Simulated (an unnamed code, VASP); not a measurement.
**C (Graphite 3R): VASP beside the unnamed code**

Wanted: the spread between two codes on one cell, functional and k mesh. The cell is taken from a series of runs on this material, whose earlier steps may have relaxed, scaled, displaced or heated it; both programs get it as it stands.

Method: plane waves, with VASP 6.6.1 beside it; r2SCAN with D4, in the unnamed code.

## 1. Starting point

The structure is trigonal, space group R-3m (No. 166). Conventional cell: a = 2.455 Å, b = 2.455 Å, c = 10.075 Å, α = 90.00°, β = 90.00°, γ = 120.00°. Nearest to C lie 3 C at 1.42 Å.

As a file:

```xyz
2
Lattice="1.2273 0.7086 3.3583 -1.2273 0.7086 3.3583 0.0000 -1.4172 3.3583" Properties=species:S:1:pos:R:3 pbc="T T T"
C     0.0000    0.0000    8.3957
C     0.0000    0.0000    1.6791
```

## 2. VASP: single point, r2SCAN with D4

With cell and atoms fixed, the geometry can't cause a difference; cores, projectors, grids and the points listed under the comparison can.

Lines of VASP's logs that name or quote its potential files are left out.

INCAR

```
SYSTEM = C
PREC = Accurate
ENCUT = 660
EDIFF = 1E-06
NELM = 120
ISMEAR = 0
SIGMA = 0.01
LREAL = .FALSE.
ALGO = Normal
METAGGA = R2SCAN
IVDW = 13
VDW_S6 = 1
VDW_S8 = 0.6018749
VDW_A1 = 0.51559235
VDW_A2 = 5.77342911
LASPH = .TRUE.
NBANDS = 10
LORBIT = 11
LWAVE = .FALSE.
LCHARG = .FALSE.
ISIF = 2
GGA_COMPAT = .FALSE.
EFERMI = MIDGAP
LMIXTAU = .TRUE.
```

POSCAR

```
C
1.0
    1.2273062137      0.7085855729      3.3582677061
   -1.2273062137      0.7085855729      3.3582677061
    0.0000000000     -1.4171711457      3.3582677061
C
2
Direct
    0.8333390776      0.8333390776      0.8333390776
    0.1666609224      0.1666609224      0.1666609224
```

KPOINTS

```
Automatic mesh
0
Gamma
12 12 12
0 0 0
```

Potentials, in the order of the species: C (PBE family, release 64).

On the command line:

```console
mpirun -np 1 vasp_std
```

Numbers of over 12 decimals in the logs are rounded to 6 here.

Log:

```text
[banner, memory and clock lines left out]
running    1 mpi-ranks, on    1 nodes
 distrk:  each k-point on    1 cores,    1 groups
 distr:  one band on    1 cores,    1 groups

 POSCAR found type information on POSCAR C
 POSCAR found :  1 types and       2 ions
|                                                                             |
|               ----> ADVICE to this user running VASP <----                  |
|                                                                             |
|     You enforced a specific xc type in the INCAR file but a different       |
|     [... a line on the potential file left out ...]
|     I HOPE YOU KNOW WHAT YOU ARE DOING!                                     |
|                                                                             |

 LDA part: xc-table for (None), standard interpolation
 POSCAR, INCAR and KPOINTS ok, starting setup
 FFT: planning ... GRIDC
 FFT: planning ... GRID_SOFT
 FFT: planning ... GRID
 WAVECAR not read
 entering main loop
       N       E                     dE             d eps       ncg     rms          rms(c)
DAV:   1     0.921726833190E+01    0.92173E+01   -0.54130E+03  3844   0.908E+02
DAV:   2    -0.219556880503E+02   -0.31173E+02   -0.29090E+02  5160   0.152E+02
DAV:   3    -0.227629992169E+02   -0.80731E+00   -0.80476E+00  4618   0.214E+01
DAV:   4    -0.227663236077E+02   -0.33244E-02   -0.33241E-02  4694   0.156E+00
DAV:   5    -0.227663349140E+02   -0.11306E-04   -0.11306E-04  4638   0.833E-02    0.586E+00
DAV:   6    -0.198733431158E+02    0.28930E+01   -0.73355E-01  4344   0.626E+00    0.440E+00
DAV:   7    -0.194887695431E+02    0.38457E+00   -0.85332E-01  4358   0.603E+00    0.539E-01
DAV:   8    -0.197321279030E+02   -0.24336E+00   -0.22116E-01  3834   0.414E+00    0.115E+00
DAV:   9    -0.198547360324E+02   -0.12261E+00   -0.58758E-02  3826   0.220E+00    0.501E-01
DAV:  10    -0.198812313898E+02   -0.26495E-01   -0.87742E-03  4078   0.951E-01    0.192E-01
DAV:  11    -0.198770861452E+02    0.41452E-02   -0.20261E-03  3998   0.529E-01    0.453E-02
DAV:  12    -0.198845285458E+02   -0.74424E-02   -0.13654E-03  3806   0.407E-01    0.267E-02
DAV:  13    -0.198847389432E+02   -0.21040E-03   -0.32592E-04  3992   0.200E-01    0.210E-02
DAV:  14    -0.198847661859E+02   -0.27243E-04   -0.26384E-05  3926   0.564E-02    0.933E-03
DAV:  15    -0.198848602863E+02   -0.94100E-04   -0.17211E-05  3874   0.510E-02    0.219E-03
DAV:  16    -0.198848666703E+02   -0.63840E-05   -0.20456E-06  4006   0.159E-02    0.888E-04
DAV:  17    -0.198848664661E+02    0.20422E-06   -0.12316E-07  3874   0.394E-03
   1 F= -.20037539E+02 E0= -.20037539E+02  d E =0.000000E+00
```

OUTCAR, selected parts (step 2):

```text
ion  position               nearest neighbor table
   1  0.833  0.833  0.833-   2 1.42   2 1.42   2 1.42
   2  0.167  0.167  0.167-   1 1.42   1 1.42   1 1.42

  LATTYP: Found a trigonal (rhomboedric) cell.
 ALAT       =     3.6450426667
 COS(alpha) =     0.7732587017

 Subroutine GETGRP returns: Found 12 space group operations
 (whereof 12 operations were pure point group operations)

The static configuration has the point symmetry D_3d.

 Found    189 irreducible k-points:

   k-points           NKPTS =    189   k-points in BZ     NKDIM =    189   number of bands    NBANDS=     10

   dimension x,y,z NGX =    32 NGY =   32 NGZ =   32
   dimension x,y,z NGXF=    64 NGYF=   64 NGZF=   64

   ENCUT  =  660.0 eV  48.51 Ry    6.96 a.u.   7.64  7.64  7.64*2*pi/ulx,y,z

   NELECT =       8.0000    total number of electrons

 k-points in reciprocal lattice and weights: Automatic mesh
   0.00000000  0.00000000  0.00000000       0.001
   0.08333333  0.00000000  0.00000000       0.003
   0.16666667 -0.00000000  0.00000000       0.003
   0.25000000  0.00000000  0.00000000       0.003
   0.33333333  0.00000000  0.00000000       0.003
   0.41666667  0.00000000  0.00000000       0.003
   0.50000000  0.00000000  0.00000000       0.002
   0.08333333  0.08333333  0.00000000       0.003
   0.16666667  0.08333333  0.00000000       0.007
[...]
-0.41666667  0.50000000  0.41666667       0.003
   0.50000000  0.50000000  0.50000000       0.001

 average (electrostatic) potential at core
       1 -52.8452       2 -52.8452

 E-fermi :   4.6930

 k-point     1 :       0.0000    0.0000    0.0000
  band No.  band energies     occupation
      1     -16.2992      2.00000
      2      -2.3583      2.00000
      3       1.5028      2.00000
      4       1.5028      2.00000
      5       9.1212      0.00000
      6      13.4723      0.00000
      7      13.4723      0.00000
      8      17.1153      0.00000
      9      18.1013      0.00000
    ...

 k-point     2 :       0.0833    0.0000    0.0000
  band No.  band energies     occupation
      1     -16.1211      2.00000
      2      -2.1762      2.00000
      3       0.7978      2.00000
      4       1.1402      2.00000
      5       9.3689      0.00000
      6      13.5726      0.00000
      7      14.2180      0.00000
      8      16.4642      0.00000
      9      18.4328      0.00000
    ...

 k-point     3 :       0.1667   -0.0000    0.0000
  band No.  band energies     occupation
      1     -15.5890      2.00000
      2      -1.6333      2.00000
      3      -0.9710      2.00000
      4       0.2936      2.00000
      5      10.1092      0.00000
      6      13.5780      0.00000
      7      14.7700      0.00000
      8      16.1937      0.00000
      9      19.4707      0.00000
    ...

  DFT-D4 for vdW energy calculation

  Edisp (eV):   -0.15267

  Total      -0.04085    -0.04085    -0.05778     0.00000    -0.00000     0.00000
  in kB      -3.73464    -3.73464    -5.28284     0.00000    -0.00000     0.00000
  external pressure =       -4.25 kB  Pullay stress =        0.00 kB

  energy-cutoff  :      660.00
  volume of cell :       17.52
      direct lattice vectors                 reciprocal lattice vectors
     1.227306214  0.708585573  3.358267706     0.407396292  0.235210359  0.099257523
    -1.227306214  0.708585573  3.358267706    -0.407396292  0.235210359  0.099257523
     0.000000000 -1.417171146  3.358267706     0.000000000 -0.470420717  0.099257523

 POSITION                                       TOTAL-FORCE (eV/Angst)
 -----------------------------------------------------------------------------------
      0.00000      0.00000      8.39573         0.000000      0.000000      0.017162
      0.00000      0.00000      1.67908         0.000000     -0.000000     -0.017162
 -----------------------------------------------------------------------------------
    total drift:                               -0.000000      0.000000      0.000000

  FREE ENERGIE OF THE ION-ELECTRON SYSTEM (eV)
  ---------------------------------------------------
  free  energy   TOTEN  =       -20.0375387044 eV

  energy  without entropy=      -20.0375387044  energy(sigma->0) =      -20.03753870

 total charge
# of ion       s       p       d       tot
------------------------------------------
    1        0.878   1.791   0.000   2.669
    2        0.878   1.791   0.000   2.669
--------------------------------------------------
tot          1.756   3.582   0.000   5.338

[... 3 further parts left out ...]
```

The run ends at a pressure of -0.43 GPa, with forces up to 0.017 eV/Å.

## 3. The unnamed code: single point, r2SCAN with D4

Unnamed-code runs on PAW files that the input asks for by source.

The same cell, functional and mesh now go to the unnamed code, which takes its cutoff from its data sets.

input.yaml

```yaml
crystal:
  lattice:
    - [1.2273062137, 0.7085855729, 3.3582677061]
    - [-1.2273062137, 0.7085855729, 3.3582677061]
    - [0.0, -1.4171711457, 3.3582677061]
  atoms:
    - { symbol: C, position: [0.8333390776, 0.8333390776, 0.8333390776] }
    - { symbol: C, position: [0.1666609224, 0.1666609224, 0.1666609224] }
kpoints:
  mp_grid: { grid: [12, 12, 12] }
hamiltonian:
  xc: r2scan
  pseudopotentials: { kind: paw, source: dft }
  dispersion: d4
scf:
  occupations: { method: fixed }
  n_extra_bands: 4
  convergence: { dr2_threshold: 1.0e-09 }
output:
  eigenvalues: true
  forces: true
  stress: true
```

On the command line:

```console
dft run input.yaml --threads 8 --pin off --max-ram 18432MiB --backend cpu --events-out ev --progress --plain --runs-dir out
```

Log:

```text
Warning: output.stress: scf.convergence.dr2_threshold = 1e-9 eV is looser than the 2e-10 eV advised for a printed stress (1e-10 eV for each atom of the cell: 2). What an SCF threshold leaves in a stress goes as its square root, and in the free energy as the threshold itself, and one threshold admits the most on a small cell: [figures from the program's tests cut] Set scf.convergence.dr2_threshold to 2e-10 eV or tighter. The threshold is an SCF's pass mark: one that does not reach it within its budget of iterations ends unconverged, or closes short of it on a stop that the run arms, and scf.convergence.dr2_threshold's page says what that costs each kind of run
basis.fft_grid_basis auto: the FFT boxes are laid along the combinations [[1, 0, -1], [0, 1, -1], [0, 0, 1]] of the cell's own vectors, 2.455, 2.455 and 3.645 Å long. The dense box has 24×24×36 points. Along the cell's own vectors, as sized, it would have 36×36×36, 2.25 times as many. Of the 12 symmetry operations that the crystal satisfies within crystal.symmetry.tolerance (time reversal apart; of a slab, those that [...]
scf.n_extra_bands = 4 over 4 filled bands (N_el = 8.0): the run solves 8 bands
Engine: dft, aarch64-unknown-linux-gnu
Pseudopotentials: kind: paw
Pseudopotential: C, paw, valence charge 4, recommended cutoff 820 eV (normal), C.paw
Functional definition: r2SCAN
  parameter k0 = 0.174
  parameter k1 = 0.065
  parameter a1 = 4.9479
  exchange = r2scan_x(k0 = k0, k1 = k1, a1 = a1)
  correlation = r2scan_c
Crystal: 2 atoms, lattice volume = 17.523 Å³
Basis set: ecut = 820 eV, 951 PW (Γ), FFT grids on a1−a3, a2−a3, a3, exchange–correlation on 96×96×144 points (64 copies of the dense FFT grid, shifted against one another)
Bands: 8, of which v1, the nominal top of the filled ones, is band 4 counted from 1 (3 counted from 0)
Symmetry: 12 space group operations
Space group: R-3m (ITA 166), of the structure as read, at distance tolerance 2.6e-5 Å
k-points: 189 of 1728
Non-local potential: C, projectors of the file, l = 0: 2, l = 1: 2
PAW form: soft (Blöchl's): semilocal exchange-correlation on the pseudo side does not see the compensation charge
PAW frozen core: C, regenerated for the run's functional (the file was generated under x = pbe(κ = 0.804, μ = 0.219515), c = pbe(β = 0.066725))
PAW one-centre angular grid: C, 302 points (default); XC on 160 Gauss nodes
Initial density: superposition of atomic densities (chi_scale 0.1, normalization cell)
Initial wavefunctions: pseudopotential atomic-orbital guess
Functional: x = r2scan, c = r2scan; τ floored in thin density (d = 2e-4 eV/Å³)
SCF iter   1: F=—  HF=-504.341440 eV  |F-HF|=—  |Δ(HF+E_count)|=         —  Δρ=1.28e-1  dr2=2.39e0  dr2_τ=1.14e0  ethr=3.10e-3  ⟨swp⟩=5.5  Hψ=10946  notcnv=0  defer=330
preconditioner: auto → none  [insulator: Δε(μ)=0.538 eV  Ē_g=20.409 eV  n_scr=2 (ndim 8)  ℏωp=25.1 eV  f_vac=0.000  ε∞_Penn≈2.5]
SCF iter   2: F=—  HF=-503.529049 eV  |F-HF|=—  |Δ(HF+E_count)|=   8.12e-1  Δρ=4.98e-2  dr2=2.46e-1  dr2_τ=1.48e-2  ethr=3.10e-3  ⟨swp⟩=2.8  Hψ=4499  notcnv=0  defer=364
SCF iter   3: F=—  HF=-503.491589 eV  |F-HF|=—  |Δ(HF+E_count)|=   3.75e-2  Δρ=9.29e-3  dr2=4.67e-3  dr2_τ=7.59e-4  ethr=3.08e-3  ⟨swp⟩=2.5  Hψ=3060  notcnv=0  defer=324
SCF iter   4: F=—  HF=-503.493784 eV  |F-HF|=—  |Δ(HF+E_count)|=   2.20e-3  Δρ=5.17e-4  dr2=2.41e-5  dr2_τ=3.03e-5  ethr=5.84e-5  ⟨swp⟩=2.5  Hψ=2867  notcnv=0  defer=374
SCF iter   5: F=—  HF=-503.493794 eV  |F-HF|=—  |Δ(HF+E_count)|=   9.30e-6  Δρ=1.29e-4  dr2=1.08e-6  dr2_τ=6.25e-7  ethr=3.01e-7  ⟨swp⟩=2.2  Hψ=2419  notcnv=0  defer=371
SCF iter   6: F=—  HF=-503.493794 eV  |F-HF|=—  |Δ(HF+E_count)|=   3.74e-7  Δρ=7.35e-6  dr2=5.36e-9  dr2_τ=1.79e-9  ethr=1.35e-8  ⟨swp⟩=2.5  Hψ=2308  notcnv=0  defer=223
SCF iter   7: F=-503.493794 eV  HF=-503.493794 eV  |F-HF|=2.94e-11  |Δ(HF+E_count)|=  5.81e-10  Δρ=8.32e-7  dr2=4.38e-11  dr2_τ=9.79e-12  ethr=1.25e-11  ⟨swp⟩=8.7  Hψ=9519  notcnv=0
SCF 1 converged in 7 iterations: F = -503.493794 eV  dr2 = 4.38e-11
  greatest PAW one-centre occupation: 0.388 electrons in one spin orbital (limit 2), on the C atom at site 1 (counted from 0), in its partial waves of l = 0
SCF converged after 7 iterations
Free energy (F): -503.493794 eV
Harris-Foulkes:  -503.493794 eV  (|F-HF|=2.94e-11)
Internal energy: -503.493794 eV  (E = F + TS)
E sigma→0 (E₀):  -503.493794 eV
Fermi energy:    6.725798 eV
--- Per-component energies (eV) ---
  E_band       = -21.643753
  E_kinetic    = 205.324970
  E_local      = -311.441431  (includes V_loc(G=0)·N_el)
  E_nonlocal   = 36.001568
  E_hartree    = 91.840661
  E_xc         = -101.413710
  E_vxc        = -136.985545  (∫ρ·V_xc dr)
  E_paw        = -193.917694  (= ΣΔE_a)
  E_vpaw       = -6.015382  (= ΣTr[D̂ρ^β])
  E_aug_tail   = -0.000013  (compensation charges beyond the density's cutoff)
  E_vtau       = 7.790841  (kinetic-family band-sum trace: ∫τ·v_τ [+ j·A + Jᵃ·Aᵃ] dr)
  E_ewald      = -229.685981
  E_disp       = -0.152806  (pairwise vdW)
  E_core_change = -0.049357  (= ΣΔE_core)
  E_smearing   = -0.000000  (= −TS)
  E_closure    = 0.000000  (closes the sum)
  Σ components = -503.493794   (vs F -503.493794, Δ=0.00e0)
--- Forces (eV/Å), atoms counted from 1 ---
  atom   1  C      0.00000000     0.00000000     0.01743652
  atom   2  C      0.00000000    -0.00000000    -0.01743652
  max |Σ_I F_I| component: 0.00e0 eV/Å
--- Stress (GPa, compression-positive) ---
       -0.956803       0.000000      -0.000000
        0.000000      -0.956803       0.000000
        0.000000       0.000000       0.009358
  P = ⅓ Tr σ = -0.6347 GPa (-6.347 kbar)
--- Band table (eV; the first three rows and the last of 189) ---
  k-point 0: bands = ["-13.9408", "0.0136", "3.8407", "3.8407", "11.4671", "15.8438", "15.8438", "19.5232"]
  k-point 1: bands = ["-13.7625", "0.1958", "3.1385", "3.4802", "11.7151", "15.9408", "16.5876", "18.8680"]
  k-point 2: bands = ["-13.2302", "0.7387", "1.3751", "2.6375", "12.4561", "15.9407", "17.1650", "18.5596"]
  k-point 188: bands = ["-13.6466", "-1.9947", "3.8219", "3.8219", "15.7902", "15.7902", "18.1739", "19.7564"]
```

Wall time 1.2 s (8 threads of Arm Neoverse V1, shared host); peak memory 0.45 GiB.

The run ends at a pressure of -0.63 GPa, with forces up to 0.017 eV/Å.

## 4. Differences

Known differences besides the potentials themselves: VASP keeps PBE cores, the unnamed code makes them for the functional; fixed occupations in the unnamed code, narrow Gaussian smearing in VASP; the cutoff is 820 eV in the unnamed code and 660 eV in VASP. Total energies have different zeros and are not compared.

Both answers:

```csv
quantity,unnamed code,VASP,difference
pressure (GPa),-0.63,-0.43,-0.21
gap on the k mesh (eV),0.685,0.682,+0.002
```

A gap on the mesh is an upper bound, since the band edges may lie between its points.

## 5. Summary of results

* difference in gap on the k mesh (single point, r2SCAN with D4): 0.0022 eV

In words: The difference in gap on the k mesh is 0.0022 eV (single point, r2SCAN with D4), within the 0.08 eV picked in this series as the mark of a large difference. How closely two codes agree says nothing of how well the functional describes the real material.

[Lines on the potential files, build, host, timing and source positions are cut from VASP's logs without a mark.]

[Logs are printed without paths, hosts, clocks, repeated set-up lines and the standing remarks that a program may print on its own settings, such as how far it seeks lower states.]

[Hosts, paths, dates, database ids (printed as entryN), source tags and the programs' standing remarks are cut or masked in the printed files.]

[VASP runs that did not converge can be left out without a line of their own.]
